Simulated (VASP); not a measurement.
## Cs2Se: band edges, masses and strain

The runs below take Cs2Se at its given cell and follow the band edges through several levels. The start is a computed cell from the Materials Project.

Program: VASP 6.6.1. Level of theory: LDA; plane waves and PAW (Cs_sv, Se), in the first sound run; inputs show where later runs differ. Results are calculated unless marked as measured.

## (1) Starting point

The structure is trigonal, space group P-3m1 (No. 164). Conventional cell: a = 5.505 Å, b = 5.505 Å, c = 6.626 Å, α = 90.00°, β = 90.00°, γ = 120.00°. Nearest to Cs lie 3 Se at 3.55 Å. Se has 6 Cs at 3.55 Å nearest. Farther neighbours and most contacts between anions are not listed.

## (2) Relaxation of the atoms

The cell is kept as given; the atoms are relaxed first, so that no residual force shifts the band edges.

Contents of INCAR:

```
SYSTEM = Cs2Se
PREC = Accurate
ENCUT = 400
EDIFF = 1E-06
NELM = 100
ISMEAR = 0
SIGMA = 0.02
LREAL = .FALSE.
ALGO = Normal
GGA = CA
NBANDS = 18
LORBIT = 11
LWAVE = .FALSE.
LCHARG = .FALSE.
KPAR = 4
IBRION = 2
NSW = 40
ISIF = 2
EDIFFG = -0.005
```

Contents of POSCAR:

```
Cs2Se
1.0
    5.5050069140      0.0000000000      0.0000000000
   -2.7525034570      4.7674758360      0.0000000000
    0.0000000000      0.0000000000      6.6264140000
Cs Se
2 1
Direct
    0.6666666670      0.3333333330      0.7609810000
    0.3333333330      0.6666666670      0.2390190000
    0.0000000000      0.0000000000      0.0000000000
```

Contents of KPOINTS:

```
Automatic mesh
0
Gamma
6 6 4
0 0 0
```

PAW data sets: Cs_sv and Se (LDA family, release 64).

Started as:

```sh
> mpirun -np 4 vasp_std
```

The log of the run:

```text
[banner, memory and clock lines left out]
running    4 mpi-ranks, on    1 nodes
 distrk:  each k-point on    1 cores,    4 groups
 distr:  one band on    1 cores,    1 groups

 POSCAR found type information on POSCAR CsSe
 POSCAR found :  2 types and       3 ions
 LDA part: xc-table for (Slater(with rela. corr.)+CA(PZ))
 , standard interpolation
 POSCAR, INCAR and KPOINTS ok, starting setup
 FFT: planning ... GRIDC
 FFT: planning ... GRID_SOFT
 FFT: planning ... GRID
 WAVECAR not read
 entering main loop
       N       E                     dE             d eps       ncg     rms          rms(c)
DAV:   1     0.136432064436E+03    0.13643E+03   -0.78313E+03   864   0.852E+02
DAV:   2     0.274551841580E+01   -0.13369E+03   -0.13038E+03  1126   0.168E+02
DAV:   3    -0.107354220074E+02   -0.13481E+02   -0.13465E+02   948   0.596E+01
DAV:   4    -0.109154109856E+02   -0.17999E+00   -0.17995E+00  1264   0.844E+00
DAV:   5    -0.109166678145E+02   -0.12568E-02   -0.12568E-02  1088   0.636E-01    0.369E+00
DAV:   6    -0.933134234290E+01    0.15853E+01   -0.38539E+00   908   0.563E+00    0.191E+00
DAV:   7    -0.909102797416E+01    0.24031E+00   -0.13217E+00  1128   0.348E+00    0.112E+00
DAV:   8    -0.907245340388E+01    0.18575E-01   -0.18738E-01   954   0.150E+00    0.375E-01
DAV:   9    -0.906670796232E+01    0.57454E-02   -0.26682E-01  1020   0.156E+00    0.428E-01
DAV:  10    -0.905904264332E+01    0.76653E-02   -0.33179E-02   966   0.655E-01    0.115E-01
DAV:  11    -0.905932864525E+01   -0.28600E-03   -0.12651E-02   982   0.295E-01    0.640E-02
DAV:  12    -0.905904702007E+01    0.28163E-03   -0.23892E-03   984   0.162E-01    0.101E-02
DAV:  13    -0.905906116174E+01   -0.14142E-04   -0.12377E-04  1050   0.465E-02    0.900E-03
DAV:  14    -0.905906114555E+01    0.16193E-07   -0.21463E-06   952   0.726E-03
   1 F= -.90590611E+01 E0= -.90590611E+01  d E =-.905906E+01
 curvature:   0.00 expect dE= 0.000E+00 dE for cont linesearch  0.000E+00
 trial: gam= 0.00000 g(F)=  0.476E-02 g(S)=  0.000E+00 ort = 0.000E+00 (trialstep = 0.100E+01)
 search vector abs. value=  0.476E-02
 bond charge predicted
       N       E                     dE             d eps       ncg     rms          rms(c)
DAV:   1    -0.906284522599E+01   -0.37841E-02   -0.37698E-01   870   0.293E+00    0.782E-02
DAV:   2    -0.906370172766E+01   -0.85650E-03   -0.94277E-03   908   0.506E-01    0.374E-02
DAV:   3    -0.906367815048E+01    0.23577E-04   -0.66269E-05  1194   0.516E-02    0.260E-02
DAV:   4    -0.906366129869E+01    0.16852E-04   -0.79254E-05   962   0.478E-02    0.754E-03
DAV:   5    -0.906366211043E+01   -0.81174E-06   -0.99404E-06   974   0.164E-02
   2 F= -.90636621E+01 E0= -.90636621E+01  d E =-.460096E-02
[...]
3 F= -.90754811E+01 E0= -.90754811E+01  d E =-.164199E-01
[...]
4 F= -.90903677E+01 E0= -.90903677E+01  d E =-.313066E-01
[...]
5 F= -.90872928E+01 E0= -.90872928E+01  d E =-.282317E-01
 curvature:   7.82 expect dE= 0.634E-02 dE for cont linesearch  0.634E-02
 ZBRENT: bracketing found
 ZBRENT: interpolating
 opt :  15.2858  next Energy=    -9.094457 (dE=-0.354E-01)
 bond charge predicted
       N       E                     dE             d eps       ncg     rms          rms(c)
DAV:   1    -0.905632616597E+01    0.30966E-01   -0.16874E+01   864   0.197E+01    0.540E-01
DAV:   2    -0.909599840752E+01   -0.39672E-01   -0.44020E-01   924   0.347E+00    0.249E-01
DAV:   3    -0.909489607576E+01    0.11023E-02   -0.32125E-03  1138   0.369E-01    0.172E-01
DAV:   4    -0.909415533254E+01    0.74074E-03   -0.34221E-03   942   0.318E-01    0.551E-02
DAV:   5    -0.909419955489E+01   -0.44222E-04   -0.47772E-04   984   0.111E-01    0.309E-02
DAV:   6    -0.909419919713E+01    0.35775E-06   -0.22392E-05  1060   0.276E-02    0.743E-03
DAV:   7    -0.909419846584E+01    0.73129E-06   -0.24633E-06  1052   0.108E-02
   6 F= -.90941985E+01 E0= -.90941985E+01  d E =-.351373E-01
 curvature:  -5.04 expect dE=-0.371E-05 dE for cont linesearch -0.371E-05
 trial: gam= 0.00000 g(F)=  0.736E-06 g(S)=  0.000E+00 ort =-0.592E-04 (trialstep = 0.386E+01)
 search vector abs. value=  0.736E-06
 reached required accuracy - stopping structural energy minimisation
```

Elapsed: 54 s, on 4 MPI ranks of Intel Xeon Platinum 8488C (Sapphire Rapids), shared host; peak memory 0.86 GiB.

Lines that name or quote the potential files are left out of all logs, and their timing lines are given in words.

OUTCAR, selected parts (step 2):

```text
ion  position               nearest neighbor table
   1  0.667  0.333  0.761-
   2  0.333  0.667  0.239-
   3  0.000  0.000  0.000-

  LATTYP: Found a hexagonal cell.
 ALAT       =     5.5050069140
 C/A-ratio  =     1.2037067534

 Subroutine GETGRP returns: Found 12 space group operations
 (whereof 12 operations were pure point group operations)

The static configuration has the point symmetry D_3d.

 Found     24 irreducible k-points:

   k-points           NKPTS =     24   k-points in BZ     NKDIM =     24   number of bands    NBANDS=     18

   dimension x,y,z NGX =    36 NGY =   36 NGZ =   48
   dimension x,y,z NGXF=    72 NGYF=   72 NGZF=   96

   ENCUT  =  400.0 eV  29.40 Ry    5.42 a.u.   8.98  8.98 10.81*2*pi/ulx,y,z

   NELECT =      24.0000    total number of electrons

 k-points in reciprocal lattice and weights: Automatic mesh
   0.00000000  0.00000000  0.00000000       0.007
   0.16666667  0.00000000  0.00000000       0.042
   0.33333333 -0.00000000  0.00000000       0.042
   0.50000000 -0.00000000  0.00000000       0.021
   0.16666667  0.16666667  0.00000000       0.042
   0.33333333  0.16666667  0.00000000       0.083
   0.33333333  0.33333333  0.00000000       0.014
   0.00000000  0.00000000  0.25000000       0.014
   0.16666667  0.00000000  0.25000000       0.042
[...]
0.33333333  0.16666667  0.50000000       0.083
   0.33333333  0.33333333  0.50000000       0.014

 average (electrostatic) potential at core
       1 -49.9584       2 -49.9584       3 -61.9580

 E-fermi :   0.1035

 k-point     1 :       0.0000    0.0000    0.0000
  band No.  band energies     occupation
    ...
      8      -8.1673      2.00000
      9      -8.1673      2.00000
     10      -0.5947      2.00000
     11      -0.4540      2.00000
     12      -0.4540      2.00000
     13       1.0527      0.00000
     14       3.7206      0.00000
     15       4.2144      0.00000
     16       4.2144      0.00000
     17       4.8739      0.00000
    ...

 k-point     2 :       0.1667    0.0000    0.0000
  band No.  band energies     occupation
    ...
      8      -8.1457      2.00000
      9      -8.0815      2.00000
     10      -0.5985      2.00000
     11      -0.4528      2.00000
     12      -0.3842      2.00000
     13       1.5074      0.00000
     14       3.1903      0.00000
     15       3.9874      0.00000
     16       4.1880      0.00000
     17       4.9139      0.00000
    ...

 k-point     3 :       0.3333   -0.0000    0.0000
  band No.  band energies     occupation
    ...
      8      -8.1187      2.00000
      9      -8.0255      2.00000
     10      -0.6585      2.00000
     11      -0.2465      2.00000
     12      -0.1711      2.00000
     13       2.2461      0.00000
     14       2.7658      0.00000
     15       3.2937      0.00000
     16       4.2245      0.00000
     17       5.3631      0.00000
    ...

  Total       -0.8799905     -0.8799905     -0.3529190      0.0000000      0.0000000      0.0000000
  in kB       -8.1070643     -8.1070643     -3.2513276      0.0000000      0.0000000      0.0000000
  external PRESSURE =      -6.4884854 kB  Pullay stress =       0.0000000 kB

  energy-cutoff  :      400.00
  volume of cell :      173.91
      direct lattice vectors                 reciprocal lattice vectors
     5.505006914  0.000000000  0.000000000     0.181652815  0.104877301  0.000000000
    -2.752503457  4.767475836  0.000000000     0.000000000  0.209754603  0.000000000
     0.000000000  0.000000000  6.626414000     0.000000000  0.000000000  0.150911187

 POSITION                                       TOTAL-FORCE (eV/Angst)
 -----------------------------------------------------------------------------------
      2.75250      1.58916      5.20642         0.000000     -0.000000     -0.002762
     -0.00000      3.17832      1.42000        -0.000000      0.000000      0.002762
      0.00000      0.00000      0.00000        -0.000000      0.000000     -0.000000
 -----------------------------------------------------------------------------------
    total drift:                                0.000000     -0.000000     -0.000000

  FREE ENERGIE OF THE ION-ELECTRON SYSTEM (eV)
  ---------------------------------------------------
  free  energy   TOTEN  =        -9.0941984658 eV

  energy  without entropy=       -9.0941984658  energy(sigma->0) =       -9.09419847

 reached required accuracy - stopping structural energy minimisation

 total charge
# of ion       s       p       d       tot
------------------------------------------
    1        1.845   4.662   0.052   6.559
    2        1.845   4.662   0.052   6.559
    3        1.447   2.377   0.002   3.826
--------------------------------------------------
tot          5.136  11.702   0.107  16.944

[... 3 further parts left out ...]
```

The gap is read on the k-mesh alone, so it is an upper bound where the band edges lie off the mesh. The run keeps the 12 symmetry operations of its start, so it cannot find a distortion of lower symmetry.

Relaxation path:

| step | energy less that of the first step (eV) | largest force (eV/Å) |
| --- | --- | --- |
| 1 | 0.0000 | 0.2222 |
| 2 | -0.0046 | 0.2068 |
| 3 | -0.0164 | 0.1596 |
| 4 | -0.0313 | 0.0722 |
| 5 | -0.0282 | 0.0917 |
| 6 | -0.0351 | 0.0028 |

The atoms that moved most (Å):

| atom | dx | dy | dz | length |
| --- | --- | --- | --- | --- |
| Cs2 | 0.000 | 0.000 | -0.164 | 0.164 |
| Cs1 | 0.000 | 0.000 | 0.164 | 0.164 |

Final coordinates:

```
Cs Se
1.0
     5.50501    0.00000    0.00000
    -2.75250    4.76748    0.00000
     0.00000    0.00000    6.62641
Cs Se
2 1
Direct
  0.66667 0.33333 0.78571
  0.33333 0.66667 0.21429
  0.00000 0.00000 0.00000
```

Numbers from this step:

```
electronic steps               : 48
electrons                      : 24
bands                          : 18
irreducible k points           : 24
symmetry operations            : 12
free energy (TOTEN)            : -9.094 eV
Fermi energy                   : 0.1035 eV
pressure                       : -0.6488 GPa
metallic                       : no
valence top at k               : 0.5, 0, 0
conduction bottom at k         : 0, 0, 0
least direct gap at k          : 0, 0, 0
gap on the k-mesh              : 1.068 eV
least direct gap on the k-mesh : 1.507 eV
```

The relaxation ends 12 meV an atom lower, with a largest force of 0.0028 eV/Å.

[end of part 1 of 11]

[Lines on the potential files, build, host, timing and source positions are cut from VASP's logs without a mark.]

[Logs are printed without paths, hosts, clocks, repeated set-up lines and the standing remarks that a program may print on its own settings, such as how far it seeks lower states.]

[Hosts, paths, dates, database ids (printed as entryN), source tags and the programs' standing remarks are cut or masked in the printed files.]

[In band tables of VASP the shares of atoms and orbitals are scaled to a sum of 1 inside the atoms' spheres.]
